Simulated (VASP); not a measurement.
# Na2Sc: structure and properties in VASP, part 4 of 4

Aim: relax Na2Sc, then compute properties on the relaxed cell. The cell is invented: other elements were put on sites of a known structure type. It may not be a known or stable phase.

VASP 6.6.1; vdW-DF-cx; plane waves and PAW (Na_pv, Sc_sv); invented cell.

Still holding for the runs below: This run has no spin polarisation. Its electron count is odd, so without a moment it is a metal by construction. The k-mesh is coarse for a metal.

So far. Step 7 (Total and projected DOS (vdW-DF-cx)): The finer mesh and the other smearing move the Fermi level by -0.04 eV from the 4×4×6 run, a small shift, which tests the Fermi level alone. Step 8 (Core levels (vdW-DF-cx)): Atoms of one element give levels within 0.1 eV of each other.

## Step 9: Electric field gradients (vdW-DF-cx)

Field gradients probe how far the charge around each nucleus departs from cubic symmetry; LASPH keeps the non-spherical terms inside the spheres.

INCAR

```
SYSTEM = Na2Sc
PREC = Accurate
ENCUT = 400
EDIFF = 1E-07
NELM = 100
ISMEAR = -1
SIGMA = 0.05
LREAL = .FALSE.
ALGO = Normal
GGA = CX
AGGAC = 0
LUSE_VDW = .TRUE.
LASPH = .TRUE.
NBANDS = 18
LORBIT = 11
LWAVE = .FALSE.
LCHARG = .FALSE.
LEFG = .TRUE.
```

POSCAR

```
Na2Sc
1.0
    5.6894737600      0.0000000000      0.0000000000
   -2.8447368800      4.9272288100      0.0000000000
    0.0000000000      0.0000000000      3.2015676900
Na Sc
2 1
Direct
    0.3333333330      0.6666666670      0.5000000000
    0.6666666670      0.3333333330      0.5000000000
    0.0000000000      0.0000000000      0.0000000000
```

KPOINTS

```
Automatic mesh
0
Gamma
4 4 6
0 0 0
```

Potentials, in the order of the species: Na_pv and Sc_sv (PBE family, release 64).

The run is started by

```
> mpirun -np 1 vasp_std
```

The program printed:

```text
[... set-up lines as in an earlier step ...]
 entering main loop
       N       E                     dE             d eps       ncg     rms          rms(c)
[... 11 cycles as in an earlier step ...]
DAV:  12    -0.611484745777E+00    0.47645E-06   -0.61636E-06   772   0.190E-02    0.142E-03
DAV:  13    -0.611484763166E+00   -0.17389E-07   -0.36424E-07   602   0.702E-03
ion   1
     0.0000000     0.0000000     0.0000000    -0.0759701    -0.0000000     0.0000000
     0.0000330     0.0000000     0.0000000    -0.0759701    -0.0000000     0.0000000
     0.0000455     0.0000000     0.0000000    -0.0759701    -0.0000000     0.0000000
     0.0000627     0.0000000     0.0000000    -0.0759701    -0.0000000     0.0000000
     0.0000863     0.0000000     0.0000000    -0.0759701    -0.0000000     0.0000000

     0.0000000     0.0000000     0.0000000    -3.6140182    -0.0000000     0.0000002
     0.0000330     0.0000000     0.0000000    -3.6140154    -0.0000000     0.0000002
     0.0000455     0.0000000     0.0000000    -3.6140136    -0.0000000     0.0000002
     0.0000627     0.0000000     0.0000000    -3.6140105    -0.0000000     0.0000002
     0.0000863     0.0000000     0.0000000    -3.6140054    -0.0000000     0.0000002

ion   2
     0.0000000    -0.0000000     0.0000000    -0.0759701    -0.0000000     0.0000000
     0.0000330    -0.0000000     0.0000000    -0.0759701    -0.0000000     0.0000000
     0.0000455    -0.0000000     0.0000000    -0.0759701    -0.0000000     0.0000000
     0.0000627    -0.0000000     0.0000000    -0.0759701    -0.0000000     0.0000000
     0.0000863    -0.0000000     0.0000000    -0.0759701    -0.0000000     0.0000000

     0.0000000    -0.0000000     0.0000000    -3.6140182    -0.0000000     0.0000002
     0.0000330    -0.0000000     0.0000000    -3.6140154    -0.0000000     0.0000002
     0.0000455    -0.0000000     0.0000000    -3.6140136    -0.0000000     0.0000002
     0.0000627    -0.0000000     0.0000000    -3.6140105    -0.0000000     0.0000002
     0.0000863    -0.0000000     0.0000000    -3.6140054    -0.0000000     0.0000002

ion   3
     0.0000000     0.0000000    -0.0000000     5.5605181    -0.0000000     0.0000000
     0.0000413     0.0000000    -0.0000000     5.5605181    -0.0000000     0.0000000
     0.0000569     0.0000000    -0.0000000     5.5605181    -0.0000000     0.0000000
     0.0000784     0.0000000    -0.0000000     5.5605180    -0.0000000     0.0000000
     0.0001079     0.0000000    -0.0000000     5.5605180    -0.0000000     0.0000000

     0.0000000     0.0000000    -0.0000000    18.4452866    -0.0000000     0.0000004
     0.0000413     0.0000000    -0.0000000    18.4453390    -0.0000000     0.0000004
     0.0000569     0.0000000    -0.0000000    18.4453754    -0.0000000     0.0000004
     0.0000784     0.0000000    -0.0000000    18.4454388    -0.0000000     0.0000004
     0.0001079     0.0000000    -0.0000000    18.4455481    -0.0000000     0.0000004

   1 F= -.61148476E+00 E0= -.59460838E+00  d E =-.337528E-01
```

Elapsed: 2.1 min, on 1 MPI rank of AMD EPYC 7R43, shared host; peak memory 0.38 GiB.

Parts of OUTCAR (step 9):

```text
   NELECT =      25.0000    total number of electrons

 E-fermi :   1.4829

 k-point     1 :       0.0000    0.0000    0.0000
  band No.  band energies     occupation
    ...
     10     -22.7354      2.00000
     11      -2.6007      2.00000
     12       1.1823      1.99511
     13       1.5166      0.67559
     14       1.5166      0.67555
     15       3.0523      0.00000
     16       3.0523      0.00000
     17       3.6439      0.00000
     18       3.6439      0.00000

Total vdW correction in eV:      5.7920497

  Total        0.0217587      0.0217587      0.0018910      0.0000000     -0.0000000     -0.0000000
  in kB        0.3884243      0.3884243      0.0337562      0.0000000     -0.0000000     -0.0000000
  external PRESSURE =       0.2702016 kB  Pullay stress =       0.0000000 kB

 POSITION                                       TOTAL-FORCE (eV/Angst)
 -----------------------------------------------------------------------------------
     -0.00000      3.28482      1.60078        -0.000000      0.000000      0.000000
      2.84474      1.64241      1.60078         0.000000     -0.000000      0.000000
      0.00000      0.00000      0.00000         0.000000      0.000000      0.000000
 -----------------------------------------------------------------------------------
    total drift:                               -0.000000      0.000000      0.000000

  FREE ENERGIE OF THE ION-ELECTRON SYSTEM (eV)
  ---------------------------------------------------
  free  energy   TOTEN  =        -0.6114847632 eV

  energy  without entropy=       -0.5777319923  energy(sigma->0) =       -0.59460838

Total vdW correction in eV:      5.7920469

 Electric field gradients after diagonalization (V/A^2)
 (convention: |V_zz| > |V_xx| > |V_yy|)
----------------------------------------------------------------------
 ion       V_xx      V_yy      V_zz     asymmetry (V_yy - V_xx)/ V_zz
----------------------------------------------------------------------
   1      -2.499    -2.492     4.991       0.001
   2      -2.499    -2.492     4.991       0.001
   3      11.202    11.200   -22.402       0.000
----------------------------------------------------------------------

[... 9 parts as in an earlier step ...]

[... 8 further parts left out ...]
```

This step gave:

| Property | Result |
| --- | --- |
| SCF cycles | 13 |
| pressure | 0.02702 GPa |

Electric field gradients, by row:

| atom | Vxx (V/Å²) | Vyy (V/Å²) | Vzz (V/Å²) | asymmetry |
| --- | --- | --- | --- | --- |
| Na1 | -2.499 | -2.492 | 4.991 | 0.001 |
| Na2 | -2.499 | -2.492 | 4.991 | 0.001 |
| Sc3 | 11.2 | 11.2 | -22.4 | 0 |

The largest gradient, -22.40 V/Å², sits on Sc3; times the quadrupole moment of a nucleus that has one, it gives the coupling that NMR and NQR see.

## Step 10: Zone-centre phonons (vdW-DF-cx)

Zone-centre modes test whether the atoms sit at a minimum within this cell. IBRION = 6 takes the force constants from differences of forces between displaced cells, so the forces must be tight.

INCAR

```
SYSTEM = Na2Sc
PREC = Accurate
ENCUT = 400
EDIFF = 1E-08
NELM = 100
ISMEAR = 1
SIGMA = 0.2
LREAL = .FALSE.
ALGO = Normal
GGA = CX
AGGAC = 0
LUSE_VDW = .TRUE.
LASPH = .TRUE.
NBANDS = 18
LORBIT = 11
LWAVE = .FALSE.
LCHARG = .FALSE.
IBRION = 6
NFREE = 2
POTIM = 0.015
ISIF = 2
NSW = 1
```

POSCAR is that of step 9.

KPOINTS

```
Automatic mesh
0
Gamma
8 8 12
0 0 0
```

The run is started by

```
> mpirun -np 1 vasp_std
```

The program printed:

```text
[... set-up lines as in an earlier step ...]
 entering main loop
       N       E                     dE             d eps       ncg     rms          rms(c)
DAV:   1     0.214654631716E+03    0.21465E+03   -0.11108E+04  2568   0.118E+03
DAV:   2     0.913190413864E+01   -0.20552E+03   -0.20375E+03  2520   0.428E+02
DAV:   3    -0.133745892719E+01   -0.10469E+02   -0.10215E+02  3644   0.109E+02
DAV:   4    -0.164497714212E+01   -0.30752E+00   -0.30591E+00  3432   0.207E+01
[...]
DAV:  14    -0.589812914573E+00    0.70132E-06   -0.28728E-06  3470   0.112E-02    0.276E-04
DAV:  15    -0.589812960365E+00   -0.45793E-07   -0.46742E-08  2316   0.145E-03    0.578E-05
DAV:  16    -0.589812961648E+00   -0.12828E-08   -0.22183E-09  1560   0.649E-04
   1 F= -.58981296E+00 E0= -.58682061E+00  d E =-.897706E-02
[... from here on, the cycles between the ionic steps are left out ...]
   2 F= -.58964053E+00 E0= -.58664841E+00  d E =-.897636E-02
   3 F= -.58964112E+00 E0= -.58664900E+00  d E =-.897637E-02
   4 F= -.58979016E+00 E0= -.58679784E+00  d E =-.897696E-02
   5 F= -.58979015E+00 E0= -.58679780E+00  d E =-.897703E-02
   6 F= -.58962862E+00 E0= -.58663651E+00  d E =-.897632E-02
[...]
hard stop encountered!  aborting job ...
[...]
soft stop encountered!  aborting job ...
   7 F= -.58961943E+00 E0= -.58662777E+00  d E =-.897497E-02
 deleting file STOPCAR
```

It took 35 min on 1 MPI rank; peak memory 0.56 GiB.

The run was stopped at its time limit, by a STOPCAR file.

More ranks or a longer limit would be the way on.

## Step 11: Summary of results

```yaml
relaxed_volume: 29.92 Å³/atom
relaxed_conventional_cell_a_b_c: 5.689, 5.689, 3.202 Å; angles 90.0, 90.0, 120.0°
space_group_after_relaxing_within_0p02_a_lengths_above_averaged_to_it: P6/mmm (No. 191)
band_gap: none, a metal
dos_at_the_fermi_level: 6.21 states/eV/cell
shallowest_level_of_the_frozen_cores: Na1 2s, 52.1 eV deep
largest_field_gradient_vzz: -22.40 V/Å² on Sc3
```

In words: With vdW-DF-cx, Na2Sc relaxes to 29.92 Å³/atom in space group P6/mmm and comes out as a metal. Not obtained: zone-centre phonons (vdW-DF-cx), because the run hit its time limit. Band structure (vdW-DF-cx): Of the bands kept, 2 cross the Fermi level on this path. The k-sampling is coarse for a metal, so the Fermi level, pressures and the shape of the cell carry errors. With an odd electron count and no spin the cell is a metal by construction. No search among competing phases was made. All values are for a static lattice at zero temperature.

[Lines on the potential files, build, host, timing and source positions are cut from VASP's logs without a mark.]

[Logs are printed without paths, hosts, clocks, repeated set-up lines and the standing remarks that a program may print on its own settings, such as how far it seeks lower states.]

[Hosts, paths, dates, database ids (printed as entryN), source tags and the programs' standing remarks are cut or masked in the printed files.]

[A measured line is paired with the nearest computed mode of its activity, which favours agreement.]

[In band tables of VASP the shares of atoms and orbitals are scaled to a sum of 1 inside the atoms' spheres.]
